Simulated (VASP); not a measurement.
**Which magnetic order does MnS2 (Hauerite) take?**

Is MnS2 (Hauerite) a ferromagnet or an antiferromagnet at this level? The start is a cell from a database of measured crystal structures.

Method: PBE, DFT+U (Mn d 4 eV), spin-polarised, from parallel moments; plane waves and PAW (Mn_pv, S), in the first sound run; inputs show where later runs differ, in VASP 6.6.1.

## 1. The structure

The structure is cubic, space group Pa-3 (No. 205). Conventional cell: a = 6.097 Å, b = 6.097 Å, c = 6.097 Å, α = 90.00°, β = 90.00°, γ = 90.00°. Nearest to Mn lie 6 S at 2.59 Å. S has 1 S at 2.09 Å and 3 Mn at 2.59 Å nearest. Farther neighbours and most contacts between anions are not listed.

## 2. Magnetic order, 12 atoms, start order ferro

Each run starts from other signs of the moments at the same geometry and cutoff; gentle mixing helps it keep them. Any wave vector in a name is a fraction of the reciprocal vectors of the first cell as typed.

The input, INCAR:

```
SYSTEM = MnS2
PREC = Normal
ENCUT = 350
EDIFF = 1E-06
NELM = 150
ISMEAR = -1
SIGMA = 0.1
LREAL = .FALSE.
ALGO = Normal
GGA = PE
NBANDS = 66
ISPIN = 2
MAGMOM = 4.5 4.5 4.5 4.5 0 0 0 0 0 0 0 0
LDAU = .TRUE.
LDAUTYPE = 2
LDAUL = 2 -1
LDAUU = 4 0
LDAUJ = 0 0
LDAUPRINT = 1
LASPH = .TRUE.
LMAXMIX = 4
LORBIT = 11
LWAVE = .FALSE.
LCHARG = .TRUE.
KPAR = 4
AMIX = 0.2
BMIX = 1E-04
AMIX_MAG = 0.8
BMIX_MAG = 1E-04
```

The input, POSCAR:

```
MnS2
1.0
    6.0970000000      0.0000000000      0.0000000000
    0.0000000000      6.0970000000      0.0000000000
    0.0000000000      0.0000000000      6.0970000000
Mn S
4 8
Direct
    0.0000000000      0.0000000000      0.0000000000
    0.5000000000      0.0000000000      0.5000000000
    0.5000000000      0.5000000000      0.0000000000
    0.0000000000      0.5000000000      0.5000000000
    0.4012000000      0.4012000000      0.4012000000
    0.0988000000      0.5988000000      0.9012000000
    0.9012000000      0.0988000000      0.5988000000
    0.5988000000      0.9012000000      0.0988000000
    0.5988000000      0.5988000000      0.5988000000
    0.9012000000      0.4012000000      0.0988000000
    0.0988000000      0.9012000000      0.4012000000
    0.4012000000      0.0988000000      0.9012000000
```

The input, KPOINTS:

```
Automatic mesh
0
Gamma
6 6 6
0 0 0
```

PAW data sets: Mn_pv and S (PBE family, release 64).

Command:

```bash
> mpirun -np 4 vasp_std
```

The log of the run:

```text
[banner, memory and clock lines left out]
running    4 mpi-ranks, on    1 nodes
 distrk:  each k-point on    1 cores,    4 groups
 distr:  one band on    1 cores,    1 groups

 POSCAR found type information on POSCAR MnS
 POSCAR found :  2 types and      12 ions
 LDA part: xc-table for (Slater+PW92), standard interpolation
 POSCAR, INCAR and KPOINTS ok, starting setup
 FFT: planning ... GRIDC
 FFT: planning ... GRID_SOFT
 FFT: planning ... GRID
 WAVECAR not read
 entering main loop
       N       E                     dE             d eps       ncg     rms          rms(c)
DAV:   1     0.887086634161E+03    0.88709E+03   -0.42144E+04  7184   0.116E+03
DAV:   2     0.250933348827E+02   -0.86199E+03   -0.81351E+03  6940   0.353E+02
DAV:   3    -0.628638140433E+02   -0.87957E+02   -0.86322E+02  8218   0.117E+02
DAV:   4    -0.659572030854E+02   -0.30934E+01   -0.30562E+01  7582   0.214E+01
DAV:   5    -0.660340804345E+02   -0.76877E-01   -0.76739E-01  7900   0.371E+00    0.309E+01
DAV:   6    -0.675207824502E+02   -0.14867E+01   -0.15195E+01  8090   0.235E+01    0.270E+01
DAV:   7    -0.680950687372E+02   -0.57429E+00   -0.33512E+00  7446   0.799E+00    0.211E+01
DAV:   8    -0.679897662295E+02    0.10530E+00   -0.72651E-01  7524   0.342E+00    0.128E+01
DAV:   9    -0.679718396709E+02    0.17927E-01   -0.14625E-01  7050   0.163E+00    0.474E+00
DAV:  10    -0.679869603536E+02   -0.15121E-01   -0.22502E-02  7554   0.917E-01    0.810E-01
DAV:  11    -0.679830109317E+02    0.39494E-02   -0.97499E-03  7622   0.381E-01    0.357E-01
DAV:  12    -0.679819472759E+02    0.10637E-02   -0.49585E-03  7328   0.303E-01    0.183E-01
DAV:  13    -0.679820035952E+02   -0.56319E-04   -0.30900E-04  7370   0.763E-02    0.127E-01
DAV:  14    -0.679820235856E+02   -0.19990E-04   -0.52036E-05  7354   0.342E-02    0.722E-02
DAV:  15    -0.679820363025E+02   -0.12717E-04   -0.24894E-05  6422   0.183E-02    0.313E-02
DAV:  16    -0.679820394910E+02   -0.31886E-05   -0.26120E-06  5224   0.659E-03    0.148E-02
DAV:  17    -0.679820395031E+02   -0.12069E-07   -0.74113E-07  3564   0.425E-03
   1 F= -.67982040E+02 E0= -.67979532E+02  d E =-.501426E-02  mag=    19.9915
```

The job ended after 40 s (4 MPI ranks of Intel Xeon 6975P-C (Granite Rapids), shared host; peak memory 1.4 GiB).

Lines that name or quote the potential files are left out of all logs, and their timing lines are given in words.

Parts of OUTCAR (step 2):

```text
ion  position               nearest neighbor table
   1  0.000  0.000  0.000-   6 2.59   7 2.59   8 2.59  10 2.59  11 2.59  12 2.59
   2  0.500  0.000  0.500-   5 2.59   7 2.59   8 2.59   9 2.59  11 2.59  12 2.59
   3  0.500  0.500  0.000-   5 2.59   6 2.59   8 2.59   9 2.59  10 2.59  12 2.59
   4  0.000  0.500  0.500-   5 2.59   6 2.59   7 2.59   9 2.59  10 2.59  11 2.59
   5  0.401  0.401  0.401-   9 2.09   3 2.59   4 2.59   2 2.59
   6  0.099  0.599  0.901-  10 2.09   3 2.59   4 2.59   1 2.59
   7  0.901  0.099  0.599-  11 2.09   2 2.59   4 2.59   1 2.59
   8  0.599  0.901  0.099-  12 2.09   2 2.59   3 2.59   1 2.59
   9  0.599  0.599  0.599-   5 2.09   3 2.59   4 2.59   2 2.59
  10  0.901  0.401  0.099-   6 2.09   3 2.59   4 2.59   1 2.59
  11  0.099  0.901  0.401-   7 2.09   2 2.59   4 2.59   1 2.59
  12  0.401  0.099  0.901-   8 2.09   2 2.59   3 2.59   1 2.59

  LATTYP: Found a simple cubic cell.
 ALAT       =     6.0970000000

 Subroutine GETGRP returns: Found 24 space group operations
 (whereof  6 operations were pure point group operations)

The static configuration has the point symmetry S_6 .
 The point group associated with its full space group is T_h .

 Found     24 irreducible k-points:

   k-points           NKPTS =     24   k-points in BZ     NKDIM =     24   number of bands    NBANDS=     66

   dimension x,y,z NGX =    28 NGY =   28 NGZ =   28
   dimension x,y,z NGXF=    56 NGYF=   56 NGZF=   56

   ENCUT  =  350.0 eV  25.72 Ry    5.07 a.u.   9.30  9.30  9.30*2*pi/ulx,y,z

   NELECT =     100.0000    total number of electrons

 k-points in reciprocal lattice and weights: Automatic mesh
   0.00000000  0.00000000  0.00000000       0.005
   0.16666667  0.00000000  0.00000000       0.028
   0.33333333  0.00000000  0.00000000       0.028
   0.50000000  0.00000000  0.00000000       0.014
   0.16666667  0.16666667  0.00000000       0.056
   0.33333333  0.16666667  0.00000000       0.056
  -0.16666667  0.33333333  0.00000000       0.056
   0.50000000  0.16666667  0.00000000       0.028
  -0.16666667  0.50000000  0.00000000       0.028
[...]
0.50000000  0.50000000  0.33333333       0.028
   0.50000000  0.50000000  0.50000000       0.005

atom =   1  type =  1  l = 2

 onsite density matrix

spin component  1

  0.9328 -0.0003 -0.0007 -0.0003  0.0127
 -0.0003  0.9328 -0.0106 -0.0003 -0.0070
 -0.0007 -0.0106  0.9492  0.0114 -0.0000
 -0.0003 -0.0003  0.0114  0.9328 -0.0057
  0.0127 -0.0070 -0.0000 -0.0057  0.9492

spin component  2

  0.0248 -0.0055 -0.0026 -0.0055  0.0286
 -0.0055  0.0248 -0.0235 -0.0055 -0.0165
 -0.0026 -0.0235  0.0652  0.0260  0.0000
 -0.0055 -0.0055  0.0260  0.0248 -0.0121
  0.0286 -0.0165  0.0000 -0.0121  0.0652

 occupancies and eigenvectors

  o =  0.0085  v =  0.0000  0.0000  0.0000  0.0000  0.0000 -0.6666  0.1664 -0.1913  0.5003  0.4909      0.0000  0.0000  0.0000  0.0000  0.0000  0.0000  0.0000  0.0000  0.0000  0.0000
  o =  0.0085  v =  0.0000  0.0000  0.0000  0.0000  0.0000 -0.1928  0.6737  0.4909 -0.4809  0.1913      0.0000  0.0000  0.0000  0.0000  0.0000  0.0000  0.0000  0.0000  0.0000  0.0000
  o =  0.0138  v =  0.0000  0.0000  0.0000  0.0000  0.0000  0.5774  0.5774  0.0000  0.5774  0.0000      0.0000  0.0000  0.0000  0.0000  0.0000  0.0000  0.0000  0.0000  0.0000  0.0000
  o =  0.0870  v =  0.0000  0.0000  0.0000  0.0000  0.0000 -0.0359 -0.3533  0.8499  0.3892  0.0057      0.0000  0.0000  0.0000  0.0000  0.0000  0.0000  0.0000  0.0000  0.0000  0.0000
  o =  0.0870  v =  0.0000  0.0000  0.0000  0.0000  0.0000 -0.4287  0.2454  0.0057  0.1833 -0.8499      0.0000  0.0000  0.0000  0.0000  0.0000  0.0000  0.0000  0.0000  0.0000  0.0000
  o =  0.9236  v = -0.3223  0.6968  0.4467 -0.3746  0.2659  0.0000  0.0000  0.0000  0.0000  0.0000      0.0000  0.0000  0.0000  0.0000  0.0000  0.0000  0.0000  0.0000  0.0000  0.0000
  o =  0.9236  v =  0.6186 -0.0302  0.2659 -0.5884 -0.4467  0.0000  0.0000  0.0000  0.0000  0.0000      0.0000  0.0000  0.0000  0.0000  0.0000  0.0000  0.0000  0.0000  0.0000  0.0000
  o =  0.9321  v =  0.5774  0.5774  0.0000  0.5774 -0.0000  0.0000  0.0000  0.0000  0.0000  0.0000      0.0000  0.0000  0.0000  0.0000  0.0000  0.0000  0.0000  0.0000  0.0000  0.0000
  o =  0.9587  v = -0.1347  0.4159 -0.7935 -0.2813 -0.3164  0.0000  0.0000  0.0000  0.0000  0.0000      0.0000  0.0000  0.0000  0.0000  0.0000  0.0000  0.0000  0.0000  0.0000  0.0000
  o =  0.9587  v = -0.4025  0.0846  0.3164  0.3179 -0.7935  0.0000  0.0000  0.0000  0.0000  0.0000      0.0000  0.0000  0.0000  0.0000  0.0000  0.0000  0.0000  0.0000  0.0000  0.0000

atom =   2  type =  1  l = 2

 onsite density matrix

spin component  1

  0.9328  0.0003 -0.0007  0.0003  0.0127
  0.0003  0.9328  0.0106 -0.0003  0.0070
 -0.0007  0.0106  0.9492 -0.0114 -0.0000
  0.0003 -0.0003 -0.0114  0.9328  0.0057
  0.0127  0.0070 -0.0000  0.0057  0.9492

spin component  2

  0.0248  0.0055 -0.0026  0.0055  0.0286
  0.0055  0.0248  0.0235 -0.0055  0.0165
 -0.0026  0.0235  0.0652 -0.0260  0.0000
  0.0055 -0.0055 -0.0260  0.0248  0.0121
  0.0286  0.0165  0.0000  0.0121  0.0652

 occupancies and eigenvectors

  o =  0.0085  v =  0.0000  0.0000  0.0000  0.0000  0.0000  0.1728 -0.4956  0.5200  0.6685 -0.0848      0.0000  0.0000  0.0000  0.0000  0.0000  0.0000  0.0000  0.0000  0.0000  0.0000
  o =  0.0085  v =  0.0000  0.0000  0.0000  0.0000  0.0000 -0.6721 -0.4857  0.0848 -0.1864  0.5200      0.0000  0.0000  0.0000  0.0000  0.0000  0.0000  0.0000  0.0000  0.0000  0.0000
  o =  0.0138  v =  0.0000  0.0000  0.0000  0.0000  0.0000  0.5774 -0.5774  0.0000 -0.5774 -0.0000      0.0000  0.0000  0.0000  0.0000  0.0000  0.0000  0.0000  0.0000  0.0000  0.0000
  o =  0.0870  v =  0.0000  0.0000  0.0000  0.0000  0.0000 -0.4270 -0.1681  0.1790 -0.2589 -0.8309      0.0000  0.0000  0.0000  0.0000  0.0000  0.0000  0.0000  0.0000  0.0000  0.0000
  o =  0.0870  v =  0.0000  0.0000  0.0000  0.0000  0.0000  0.0524  0.3960  0.8309 -0.3436  0.1790      0.0000  0.0000  0.0000  0.0000  0.0000  0.0000  0.0000  0.0000  0.0000  0.0000
  o =  0.9236  v = -0.1344 -0.6599  0.5036  0.5255  0.1289  0.0000  0.0000  0.0000  0.0000  0.0000      0.0000  0.0000  0.0000  0.0000  0.0000  0.0000  0.0000  0.0000  0.0000  0.0000
  o =  0.9236  v =  0.6844  0.2258  0.1289  0.4586 -0.5036  0.0000  0.0000  0.0000  0.0000  0.0000      0.0000  0.0000  0.0000  0.0000  0.0000  0.0000  0.0000  0.0000  0.0000  0.0000
  o =  0.9321  v =  0.5774 -0.5774 -0.0000 -0.5774 -0.0000  0.0000  0.0000  0.0000  0.0000  0.0000      0.0000  0.0000  0.0000  0.0000  0.0000  0.0000  0.0000  0.0000  0.0000  0.0000
[...]
o =  0.0138  v =  0.0000  0.0000  0.0000  0.0000  0.0000 -0.5774 -0.5774  0.0000  0.5774 -0.0000      0.0000  0.0000  0.0000  0.0000  0.0000  0.0000  0.0000  0.0000  0.0000  0.0000
  o =  0.0870  v =  0.0000  0.0000  0.0000  0.0000  0.0000 -0.2014 -0.2285 -0.7838 -0.4299  0.3286      0.0000  0.0000  0.0000  0.0000  0.0000  0.0000  0.0000  0.0000  0.0000  0.0000
  o =  0.0870  v =  0.0000  0.0000  0.0000  0.0000  0.0000 -0.3802  0.3645  0.3286 -0.0157  0.7838      0.0000  0.0000  0.0000  0.0000  0.0000  0.0000  0.0000  0.0000  0.0000  0.0000
  o =  0.9236  v = -0.0897  0.6439 -0.5109  0.5542 -0.0959  0.0000  0.0000  0.0000  0.0000  0.0000      0.0000  0.0000  0.0000  0.0000  0.0000  0.0000  0.0000  0.0000  0.0000  0.0000
  o =  0.9236  v =  0.6917 -0.2682 -0.0959  0.4235  0.5109  0.0000  0.0000  0.0000  0.0000  0.0000      0.0000  0.0000  0.0000  0.0000  0.0000  0.0000  0.0000  0.0000  0.0000  0.0000
  o =  0.9321  v = -0.5774 -0.5774 -0.0000  0.5774 -0.0000  0.0000  0.0000  0.0000  0.0000  0.0000      0.0000  0.0000  0.0000  0.0000  0.0000  0.0000  0.0000  0.0000  0.0000  0.0000
  o =  0.9587  v =  0.0000 -0.3676 -0.8529 -0.3676 -0.0483  0.0000  0.0000  0.0000  0.0000  0.0000      0.0000  0.0000  0.0000  0.0000  0.0000  0.0000  0.0000  0.0000  0.0000  0.0000
  o =  0.9587  v =  0.4245 -0.2122  0.0483  0.2122 -0.8529  0.0000  0.0000  0.0000  0.0000  0.0000      0.0000  0.0000  0.0000  0.0000  0.0000  0.0000  0.0000  0.0000  0.0000  0.0000

 average (electrostatic) potential at core
       1 -69.0963       2 -69.0963       3 -69.0963       4 -69.0963       5 -86.3263
       6 -86.3263       7 -86.3263       8 -86.3263       9 -86.3263      10 -86.3263
      11 -86.3263      12 -86.3263

 E-fermi :   6.5344

 spin component 1
 k-point     1 :       0.0000    0.0000    0.0000
  band No.  band energies     occupation
    ...
     56       5.7651      0.99954
     57       5.7651      0.99954
     58       5.7651      0.99954
     59       6.3051      0.90833
     60       6.3051      0.90833
     61       7.4231      0.00014
     62       8.3580      0.00000
     63       8.3580      0.00000
     64       8.3580      0.00000
     65       9.0930      0.00000
    ...

 k-point     2 :       0.1667    0.0000    0.0000
  band No.  band energies     occupation
    ...
     56       5.6341      0.99988
     57       5.6436      0.99986
     58       5.7927      0.99940
     59       5.8683      0.99872
     60       6.2683      0.93469
     61       7.5563      0.00004
     62       7.9545      0.00000
     63       8.2612      0.00000
     64       8.2638      0.00000
     65       9.4620      0.00000
    ...

 k-point     3 :       0.3333    0.0000    0.0000
  band No.  band energies     occupation
    ...
     56       4.8621      1.00000
     57       5.2523      1.00000
     58       5.2812      1.00000
     59       5.8780      0.99859
     60       6.1586      0.97720
     61       7.6366      0.00002
     62       7.7409      0.00001
     63       8.0052      0.00000
     64       8.0356      0.00000
     65       9.9101      0.00000
    ...

 k-point     4 :       0.5000    0.0000    0.0000
  band No.  band energies     occupation
    ...
     56       4.5428      1.00000
     57       4.7033      1.00000
     58       4.7033      1.00000
     59       6.0103      0.99473
     60       6.0103      0.99473
     61       7.7071      0.00001
     62       7.7071      0.00001
     63       7.8387      0.00000
     64       7.8387      0.00000
     65       9.9067      0.00000
    ...

 k-point     5 :       0.1667    0.1667    0.0000
  band No.  band energies     occupation
    ...
     56       5.5244      0.99996
     57       5.6068      0.99991
     58       5.6838      0.99980
     59       5.6999      0.99976
     60       6.0237      0.99398
     61       7.6355      0.00002
     62       7.7537      0.00001
     63       8.1260      0.00000
     64       8.3044      0.00000
     65       9.5296      0.00000
    ...

 k-point     6 :       0.3333    0.1667    0.0000
  band No.  band energies     occupation
    ...
     56       4.8259      1.00000
     57       5.1520      1.00000
     58       5.2297      1.00000
     59       5.7395      0.99965
     60       5.8886      0.99843
     61       7.6372      0.00002
     62       7.7452      0.00001
     63       7.8611      0.00000
     64       8.0979      0.00000
     65       9.7570      0.00000
    ...

  Total        4.4833947      4.4833947      4.4833947      0.0000000      0.0000000     -0.0000000
  in kB       31.6934104     31.6934104     31.6934104      0.0000000      0.0000000     -0.0000000
  external PRESSURE =      31.6934104 kB  Pullay stress =       0.0000000 kB

  energy-cutoff  :      350.00
  volume of cell :      226.65
      direct lattice vectors                 reciprocal lattice vectors
     6.097000000  0.000000000  0.000000000     0.164015089  0.000000000  0.000000000
     0.000000000  6.097000000  0.000000000     0.000000000  0.164015089  0.000000000
     0.000000000  0.000000000  6.097000000     0.000000000  0.000000000  0.164015089

 POSITION                                       TOTAL-FORCE (eV/Angst)
 -----------------------------------------------------------------------------------
      0.00000      0.00000      0.00000         0.000000      0.000000     -0.000000
      3.04850      0.00000      3.04850         0.000000      0.000000     -0.000000
      3.04850      3.04850      0.00000         0.000000      0.000000     -0.000000
      0.00000      3.04850      3.04850         0.000000      0.000000     -0.000000
      2.44612      2.44612      2.44612        -0.007626     -0.007626     -0.007626
      0.60238      3.65088      5.49462         0.007626      0.007626     -0.007626
      5.49462      0.60238      3.65088        -0.007626      0.007626      0.007626
      3.65088      5.49462      0.60238         0.007626     -0.007626      0.007626
      3.65088      3.65088      3.65088         0.007626      0.007626      0.007626
      5.49462      2.44612      0.60238        -0.007626     -0.007626      0.007626
      0.60238      5.49462      2.44612         0.007626     -0.007626     -0.007626
      2.44612      0.60238      5.49462        -0.007626      0.007626     -0.007626
 -----------------------------------------------------------------------------------
    total drift:                                0.000000      0.000000      0.000000

  FREE ENERGIE OF THE ION-ELECTRON SYSTEM (eV)
  ---------------------------------------------------
  free  energy   TOTEN  =       -67.9820395031 eV

  energy  without entropy=      -67.9770252426  energy(sigma->0) =      -67.97953237

 total charge
# of ion       s       p       d       tot
------------------------------------------
    1        0.232   6.186   4.884  11.302
    2        0.232   6.186   4.884  11.302
    3        0.232   6.186   4.884  11.302
    4        0.232   6.186   4.884  11.302
    5        1.340   2.365   0.000   3.705
    6        1.340   2.365   0.000   3.705
    7        1.340   2.365   0.000   3.705
    8        1.340   2.365   0.000   3.705
    9        1.340   2.365   0.000   3.705
   10        1.340   2.365   0.000   3.705
   11        1.340   2.365   0.000   3.705
   12        1.340   2.365   0.000   3.705
--------------------------------------------------
tot         11.645  43.667  19.536  74.848

 magnetization (x)
# of ion       s       p       d       tot
------------------------------------------
    1        0.037   0.036   4.482   4.556
    2        0.037   0.036   4.482   4.556
    3        0.037   0.036   4.482   4.556
    4        0.037   0.036   4.482   4.556
    5        0.012   0.034   0.000   0.047
    6        0.012   0.034   0.000   0.047
    7        0.012   0.034   0.000   0.047
    8        0.012   0.034   0.000   0.047
    9        0.012   0.034   0.000   0.047
   10        0.012   0.034   0.000   0.047
   11        0.012   0.034   0.000   0.047
   12        0.012   0.034   0.000   0.047
--------------------------------------------------
tot          0.248   0.420  17.928  18.596

[... 6 further parts left out ...]
```

The magnetic state follows from one typed start and may not be the lowest. The gap is read on the k-mesh alone, so it is an upper bound where the band edges lie off the mesh.

Numbers from this step:

| Property | Result |
| --- | --- |
| electronic cycles | 17 |
| electrons | 100 |
| free energy (TOTEN) | -67.9820 eV |
| energy at zero smearing | -67.9795 eV |
| Fermi energy | 6.534 eV |
| moment of the cell, from the last line of the log | 19.99 μB |
| metallic | no |
| gap on the k-mesh | 0.7585 eV |
| least direct gap on the k-mesh | 1.043 eV |

Spin moment in the PAW sphere by atom:

| atom | spin moment in the PAW sphere (μB) |
| --- | --- |
| Mn1 | 4.56 |
| Mn2 | 4.56 |
| Mn3 | 4.56 |
| Mn4 | 4.56 |
| S5 | 0.05 |
| S6 | 0.05 |
| S7 | 0.05 |
| S8 | 0.05 |
| S9 | 0.05 |
| S10 | 0.05 |
| S11 | 0.05 |
| S12 | 0.05 |

Spin density in the ac plane at fractional y = 0.000, with atoms of Mn within 0.2 Å of it.

Values in e/Å³, 9 rows by 16 columns, each cell a mean:
```
3.1 1.3 0.2 0.0 0.0 0.0 0.0 0.0 0.0 0.0 0.0 0.0 0.0 0.1 0.5 2.3
0.1 0.1 0.0 0.0 0.0 0.0 0.0 0.0 0.0 0.0 0.0 0.0 0.0 0.0 0.0 0.1
0.0 0.0 0.0 0.0 0.0 0.0 0.0 0.0 0.1 0.0 0.0 0.0 0.0 0.0 0.0 0.0
0.0 0.0 0.0 0.0 0.0 0.1 0.4 1.4 1.9 0.8 0.2 0.0 0.0 0.0 0.0 0.0
0.0 0.0 0.0 0.0 0.0 0.1 1.0 4.1 5.5 2.4 0.3 0.1 0.0 0.0 0.0 0.0
0.0 0.0 0.0 0.0 0.0 0.0 0.2 0.6 0.8 0.4 0.1 0.0 0.0 0.0 0.0 0.0
0.0 0.0 0.0 0.0 0.0 0.0 0.0 0.0 0.0 0.0 0.0 0.0 0.0 0.0 0.0 0.0
0.4 0.2 0.1 0.0 0.0 0.0 0.0 0.0 0.0 0.0 0.0 0.0 0.0 0.0 0.1 0.3
4.9 2.0 0.3 0.0 0.0 0.0 0.0 0.0 0.0 0.0 0.0 0.0 0.0 0.1 0.8 3.6
```
Columns run along a (6.1 Å), rows up along c (6.1 Å). Atoms in or near the plane, at fractional coordinates: Mn at (0.00, 0.00), Mn at (0.50, 0.50).

Valence density in the ac plane at fractional y = 0.000, with atoms of Mn within 0.2 Å of it. It is the smooth field of the valence electrons, not physical close to the nuclei.

Values in e/Å³, 9 rows by 16 columns, each cell a mean:
```
 8  3  0  0  1  1  1  1  1  0  0  0  0  0  1  6
 0  0  0  0  0  1  1  1  0  0  0  0  0  0  0  0
 0  0  0  0  0  0  0  0  0  0  0  0  0  1  1  1
 1  0  0  0  0  0  1  4  5  2  0  0  1  1  1  1
 1  1  1  1  0  0  3 10 13  6  1  0  0  0  1  1
 1  1  1  1  0  0  0  2  2  1  0  0  0  0  0  0
 0  1  0  0  0  0  0  0  0  0  0  0  0  0  0  0
 1  0  0  0  0  0  0  0  1  1  1  1  0  0  0  1
12  5  1  0  0  0  1  1  1  1  1  1  0  0  2  9
```
Columns run along a (6.1 Å), rows up along c (6.1 Å). Atoms in or near the plane, at fractional coordinates: Mn at (0.00, 0.00), Mn at (0.50, 0.50).

The largest moment at the end is 4.56 μB, and the moments of the cell sum to 19.99 μB.

(Continued in part 2 of 3.)

[Lines on the potential files, build, host, timing and source positions are cut from VASP's logs without a mark.]

[Logs are printed without paths, hosts, clocks, repeated set-up lines and the standing remarks that a program may print on its own settings, such as how far it seeks lower states.]

[Hosts, paths, dates, database ids (printed as entryN), source tags and the programs' standing remarks are cut or masked in the printed files.]

[Runs that stopped without an error message from VASP are left out.]

[In band tables of VASP the shares of atoms and orbitals are scaled to a sum of 1 inside the atoms' spheres.]
